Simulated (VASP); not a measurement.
# LuSnPd (P-62m) in VASP: single point with PBE

Aim: the single point of LuSnPd with PBE.

All numbers are computed with VASP 6.6.1; they aren't measurements. Logs are shortened: lines on timing, memory, paths and dates and some standing lists are left out, and cuts for length are marked.

### 1 Starting point

The structure is hexagonal, space group P-62m (No. 189). Conventional cell: a = 7.507 Å, b = 7.507 Å, c = 3.829 Å, α = 90.00°, β = 90.00°, γ = 120.00°. Around Lu (site symmetry m2m) lie 5 Pd at 2.98 to 3.02 Å and 6 Sn at 3.15 to 3.27 Å. Around Sn (site symmetry m2m) lie 4 Pd at 2.76 to 2.80 Å and 2 Lu at 3.15 Å. Pd (site symmetry -6) is surrounded by 3 Sn at 2.80 Å and 6 Lu at 2.98 Å. Pd (site symmetry -62m) is surrounded by 6 Sn at 2.76 Å and 3 Lu at 3.02 Å.

The cell comes from a database or a generator and needn't be the stable form of this composition.

### 2 Single point, PBE

File INCAR:

```
PREC = Accurate ; ENCUT = 520
EDIFF = 1E-6 ; ISMEAR = 0
SIGMA = 0.1 ; LREAL = False
LASPH = True ; NELM = 100
ALGO = Fast ; ISIF = 2
LWAVE = False ; LCHARG = True
GGA = PE ; LELF = True
LVHAR = True ; NBANDS = 84
```

File KPOINTS:

```
Automatic mesh
0
Gamma
  3 3 4
```

File POSCAR:

```
LuSnPd
1.0
    7.5069700000      0.0000000000      0.0000000000
   -3.7534850000      6.5012260000      0.0000000000
    0.0000000000      0.0000000000      3.8285860000
Lu Sn Pd
3 3 3
Direct
    0.4017630000      0.4017630000      0.5000000000
    0.5982370000      0.0000000000      0.5000000000
    0.0000000000      0.5982370000      0.5000000000
    0.7353870000      0.7353870000      0.0000000000
    0.2646130000      0.0000000000      0.0000000000
    0.0000000000      0.2646130000      0.0000000000
    0.6666670000      0.3333330000      0.0000000000
    0.3333330000      0.6666670000      0.0000000000
    0.0000000000      0.0000000000      0.5000000000
```

Potentials or basis: VASP PAW PBE potentials, release 64 (Lu, Sn_d, Pd).

Command:

```sh
$ cat potpaw_PBE.64/Lu/POTCAR potpaw_PBE.64/Sn_d/POTCAR potpaw_PBE.64/Pd/POTCAR > POTCAR
$ mpirun -np 1 vasp_std > vasp.out
```

OUTCAR:

```text
PREC = Accurate
   ENCUT = 520
   EDIFF = 1E-6
   ISMEAR = 0
   LREAL = False
   LASPH = True
   NELM = 100
   ISIF = 2
   GGA = PE

 ion  position               nearest neighbor table
   1  0.402  0.402  0.500-   8 2.98   8 2.98   7 2.98   7 2.98   9 3.02   4 3.15   4 3.15   5 3.27
                             5 3.27   6 3.27   6 3.27
   2  0.598  0.000  0.500-   7 2.98   7 2.98   8 2.98   8 2.98   9 3.02   5 3.15   5 3.15   6 3.27
                             6 3.27   4 3.27   4 3.27
   3  0.000  0.598  0.500-   8 2.98   8 2.98   7 2.98   7 2.98   9 3.02   6 3.15   6 3.15   5 3.27
                             5 3.27   4 3.27   4 3.27
   4  0.735  0.735  0.000-   9 2.76   9 2.76   7 2.80   8 2.80   1 3.15   1 3.15   2 3.27   2 3.27
                             3 3.27   3 3.27   6 3.44   5 3.44
   5  0.265  0.000  0.000-   9 2.76   9 2.76   8 2.80   7 2.80   2 3.15   2 3.15   1 3.27   3 3.27
                             3 3.27   1 3.27   6 3.44   4 3.44
   6  0.000  0.265  0.000-   9 2.76   9 2.76   7 2.80   8 2.80   3 3.15   3 3.15   2 3.27   2 3.27
                             1 3.27   1 3.27   4 3.44   5 3.44
   7  0.667  0.333  0.000-   6 2.80   5 2.80   4 2.80   2 2.98   2 2.98   3 2.98   3 2.98   1 2.98
                             1 2.98
   8  0.333  0.667  0.000-   5 2.80   6 2.80   4 2.80   3 2.98   3 2.98   2 2.98   2 2.98   1 2.98
                             1 2.98
   9  0.000  0.000  0.500-   4 2.76   6 2.76   4 2.76   6 2.76   5 2.76   5 2.76   1 3.02   3 3.02
                             2 3.02

  LATTYP: Found a hexagonal cell.
 ALAT       =     7.5069700000
 C/A-ratio  =     0.5100041695

  Lattice vectors:

 A1 = (   7.5069700000,   0.0000000000,   0.0000000000)
 A2 = (  -3.7534850000,   6.5012260000,   0.0000000000)
 A3 = (   0.0000000000,   0.0000000000,   3.8285860000)

Analysis of symmetry for initial positions (statically):
=====================================================================
 Subroutine PRICEL returns:
 Original cell was already a primitive cell.

 Routine SETGRP: Setting up the symmetry group for a
 hexagonal supercell.

 Subroutine GETGRP returns: Found 12 space group operations
 (whereof 12 operations were pure point group operations)
 out of a pool of 24 trial point group operations.

The static configuration has the point symmetry D_3h.

Analysis of symmetry for dynamics (positions and initial velocities):
=====================================================================
 Subroutine PRICEL returns:
 Original cell was already a primitive cell.

 Routine SETGRP: Setting up the symmetry group for a
 hexagonal supercell.

 Subroutine GETGRP returns: Found 12 space group operations
 (whereof 12 operations were pure point group operations)
 out of a pool of 24 trial point group operations.

The dynamic configuration has the point symmetry D_3h.

 Subroutine INISYM returns: Found 12 space group operations
 (whereof 12 operations are pure point group operations),
 and found     1 'primitive' translations

----------------------------------------------------------------------------------------

                                     Primitive cell

  volume of cell :     186.8523

  direct lattice vectors                    reciprocal lattice vectors
     7.506970000  0.000000000  0.000000000     0.133209537  0.076908571  0.000000000
    -3.753485000  6.501226000  0.000000000     0.000000000  0.153817142  0.000000000
     0.000000000  0.000000000  3.828586000     0.000000000  0.000000000  0.261193036

  length of vectors
     7.506970000  7.506969372  3.828586000     0.153817129  0.153817142  0.261193036

  position of ions in fractional coordinates (direct lattice)
     0.401763000  0.401763000  0.500000000
     0.598237000  0.000000000  0.500000000
     1.000000000  0.598237000  0.500000000
     0.735387000  0.735387000  0.000000000
     0.264613000  0.000000000  0.000000000
     1.000000000  0.264613000  0.000000000
     0.666667000  0.333333000  0.000000000
     0.333333000  0.666667000  0.000000000
     0.000000000  0.000000000  0.500000000

  ion indices of the primitive-cell ions
   primitive index   ion index
                 1           1
                 2           2
                 3           3
                 4           4
                 5           5
                 6           6
                 7           7
                 8           8
                 9           9

----------------------------------------------------------------------------------------

 KPOINTS: Automatic mesh

Automatic generation of k-mesh.
 Grid dimensions read from file:
 generate k-points for:    3    3    4

 Generating k-lattice:

  Cartesian coordinates                     Fractional coordinates (reciprocal lattice)
     0.044403179  0.025636190  0.000000000     0.333333333 -0.000000000  0.000000000
     0.000000000  0.051272381  0.000000000     0.000000000  0.333333333  0.000000000
     0.000000000  0.000000000  0.065298259     0.000000000  0.000000000  0.250000000

  Length of vectors
     0.051272376  0.051272381  0.065298259

  Shift w.r.t. Gamma in fractional coordinates (k-lattice)
     0.000000000  0.000000000  0.000000000

 Subroutine IBZKPT returns following result:
 ===========================================

 Found      9 irreducible k-points:

 Following reciprocal coordinates:
            Coordinates               Weight
  0.000000  0.000000  0.000000      1.000000
  0.333333 -0.000000  0.000000      6.000000
  0.333333  0.333333  0.000000      2.000000
  0.000000  0.000000  0.250000      2.000000
  0.333333 -0.000000  0.250000     12.000000
  0.333333  0.333333  0.250000      4.000000
  0.000000  0.000000  0.500000      1.000000
  0.333333 -0.000000  0.500000      6.000000
  0.333333  0.333333  0.500000      2.000000
   k-points           NKPTS =      9   k-points in BZ     NKDIM =      9   number of bands    NBANDS=     84
   number of dos      NEDOS =    301   number of ions     NIONS =      9
   total plane-waves  NPLWV =  87808
   dimension x,y,z NGX =    56 NGY =   56 NGZ =   28
   dimension x,y,z NGXF=   112 NGYF=  112 NGZF=   56
   ions per type =               3   3   3
   NGX,Y,Z   is equivalent  to a cutoff of  12.40, 12.40, 12.16 a.u.
   NGXF,Y,Z  is equivalent  to a cutoff of  24.80, 24.80, 24.32 a.u.
 SYSTEM =  unknown system
   PREC   = accura    normal or accurate (medium, high low for compatibility)
   ISTART =      0    job   : 0-new  1-cont  2-samecut
   ICHARG =      2    charge: 1-file 2-atom 10-const
   ISPIN  =      1    spin polarized calculation?
   LNONCOLLINEAR =      F non collinear calculations
   LSORBIT =      F    spin-orbit coupling
   LASPH  =      T    aspherical Exc in radial PAW
   ENCUT  =  520.0 eV  38.22 Ry    6.18 a.u.  13.96 13.96  7.12*2*pi/ulx,y,z
   NELM   =    100;   NELMIN=  2; NELMDL= -5     # of ELM steps
   EDIFF  = 0.1E-05   stopping-criterion for ELM
   LREAL  =      F    real-space projection
   EDIFFG = 0.1E-04   stopping-criterion for IOM
   NSW    =      0    number of steps for IOM
   IBRION =     -1    ionic relax: 0-MD 1-quasi-New 2-CG
   NFREE  =      0    steps in history (QN), initial steepest desc. (CG)
   ISIF   =      2    stress and relaxation
   ISYM   =      2    0-nonsym 1-usesym 2-fastsym
   POTIM  = 0.5000    time-step for ionic-motion
   TEBEG  =    0.0;   TEEND  =   0.0 temperature during run
   PSTRESS=    0.0 pullay stress
   NELECT =     147.0000    total number of electrons
   NUPDOWN=      -1.0000    fix difference up-down
   EMIN   =  10.00;   EMAX   =-10.00  energy-range for DOS
   EFERMI =   0.00;   METHOD = LEGACY
   ISMEAR =     0;   SIGMA  =   0.10  broadening in eV -4-tet -1-fermi 0-gaus
   EFERMI_NEDOS =   21; number of points for ismear=-14 and -15
   IALGO  =     68    algorithm
   IMIX   =      4    mixing-type and parameters
     AMIX     =   0.40;   BMIX     =  1.00
     AMIX_MAG =   1.60;   BMIX_MAG =  1.00
  volume/ion in A,a.u.               =      20.76       140.10
  Fermi-wavevector in a.u.,A,eV,Ry     =   1.511290  2.855924 31.075674  2.283998
  Thomas-Fermi vector in A             =   2.621367
   LORBIT       =      0    0 simple, 1 ext, 2 COOP (PROOUT), +10 PAW based schemes
   GGA     = PE    functional components
   LHFCALC =     F    Hartree Fock is set to
   AEXX    =    0.0000 exact exchange contribution
   IVDW    =     0    specifies the selected vdW correction
   LEPSILON=     F    determine dielectric tensor
   LRPA    =     F    only Hartree local field effects (RPA)
 non-spin polarized calculation
 RMM-DIIS sequential band-by-band and
 Gauss-broadening in eV      SIGMA  =   0.10
  energy-cutoff  :      520.00
  volume of cell :      186.85
 maximum number of plane-waves:      5058
 NGX is ok and might be reduce to    56
   NGX = 27   NGY = 27   NGZ = 15

 number of electron     147.0000027 magnetization

 Free energy of the ion-electron system (eV)
  ---------------------------------------------------
  ext. energy  EPLUGINS =         0.00000000
  ---------------------------------------------------
  free energy    TOTEN  =       -48.62045635 eV

  energy without entropy =      -48.59615212  energy(sigma->0) =      -48.60830423

 E-fermi :   7.4791     XC(G=0): -11.7715

 val. band max:        7.4191814325   @ k =   0.3333  -0.0000   0.2500
 cond. band min:       7.5165229297   @ k =   0.3333   0.3333   0.2500
 fundamental gap:      0.0973414972
 Fermi energy:         7.4791286646

 k-point     1 :       0.0000    0.0000    0.0000
  band No.  band energies     occupation
      1     -48.9162      2.00000
      2     -48.9141      2.00000
      3     -48.9140      2.00000
      4     -19.6617      2.00000
      5     -19.6616      2.00000
      6     -19.6381      2.00000
[... 772 lines left out ...]
     83      10.4708      0.00000
     84      10.8668      0.00000

------------------------ aborting loop because EDIFF is reached ----------------------------------------

  FORCE on cell =-STRESS in cart. coord.  units (eV):
  Direction    XX          YY          ZZ          XY          YZ          ZX
  --------------------------------------------------------------------------------------
  -------------------------------------------------------------------------------------
  Total        4.1485341      4.1485332      1.5362010      0.0000000      0.0000000      0.0000000
  in kB       35.5718864     35.5718785     13.1722592      0.0000000      0.0000000      0.0000000
  external PRESSURE =      28.1053414 kB  Pullay stress =       0.0000000 kB

 VOLUME and BASIS-vectors are now :
 -----------------------------------------------------------------------------
  energy-cutoff  :      520.00
  volume of cell :      186.85
      direct lattice vectors                 reciprocal lattice vectors
     7.506970000  0.000000000  0.000000000     0.133209537  0.076908571  0.000000000
    -3.753485000  6.501226000  0.000000000     0.000000000  0.153817142  0.000000000
     0.000000000  0.000000000  3.828586000     0.000000000  0.000000000  0.261193036

 POSITION                                       TOTAL-FORCE (eV/Angst)
 -----------------------------------------------------------------------------------
      1.50801      2.61195      1.91429         0.027220      0.047146      0.000000
      4.49095      0.00000      1.91429        -0.054440      0.000000     -0.000000
     -2.24547      3.88927      1.91429         0.027220     -0.047146      0.000000
      2.76026      4.78092      0.00000        -0.099169     -0.171765      0.000000
      1.98644      0.00000      0.00000         0.198337      0.000000     -0.000000
     -0.99322      1.72031      0.00000        -0.099169      0.171765      0.000000
      3.75349      2.16707      0.00000        -0.000000      0.000000      0.000000
     -0.00000      4.33415      0.00000        -0.000000      0.000000      0.000000
      0.00000      0.00000      1.91429        -0.000000      0.000000      0.000000
 -----------------------------------------------------------------------------------
    total drift:                                0.000004      0.000005     -0.000001

  FREE ENERGIE OF THE ION-ELECTRON SYSTEM (eV)
  ---------------------------------------------------
  free  energy   TOTEN  =       -48.6204563467 eV

  energy  without entropy=      -48.5961521169  energy(sigma->0) =      -48.60830423
```

It took 17 min on 1 thread of Intel Xeon Platinum 8488C (Sapphire Rapids), shared host; peak memory 0.36 GiB.

Results:

```
Free energy            : -48.6205 eV
Pressure               : 2.8 GPa
Largest force          : 0.198 eV/Å
Band gap on the k mesh : none (metal or under the smearing width)
```

Forces on the atoms (eV/Å):
```
Lu   0.027  0.047  0.000
Lu  -0.054  0.000  0.000
Lu   0.027 -0.047  0.000
Sn  -0.099 -0.172  0.000
Sn   0.198  0.000  0.000
Sn  -0.099  0.172  0.000
Pd   0.000  0.000  0.000
Pd   0.000  0.000  0.000
Pd   0.000  0.000  0.000
```

Stress tensor (GPa, compression positive):
```
3.56 0.00 0.00
0.00 3.56 0.00
0.00 0.00 1.32
```

Caveat: the k mesh is coarse (spacing up to 0.41 Å⁻¹), so the values aren't converged.
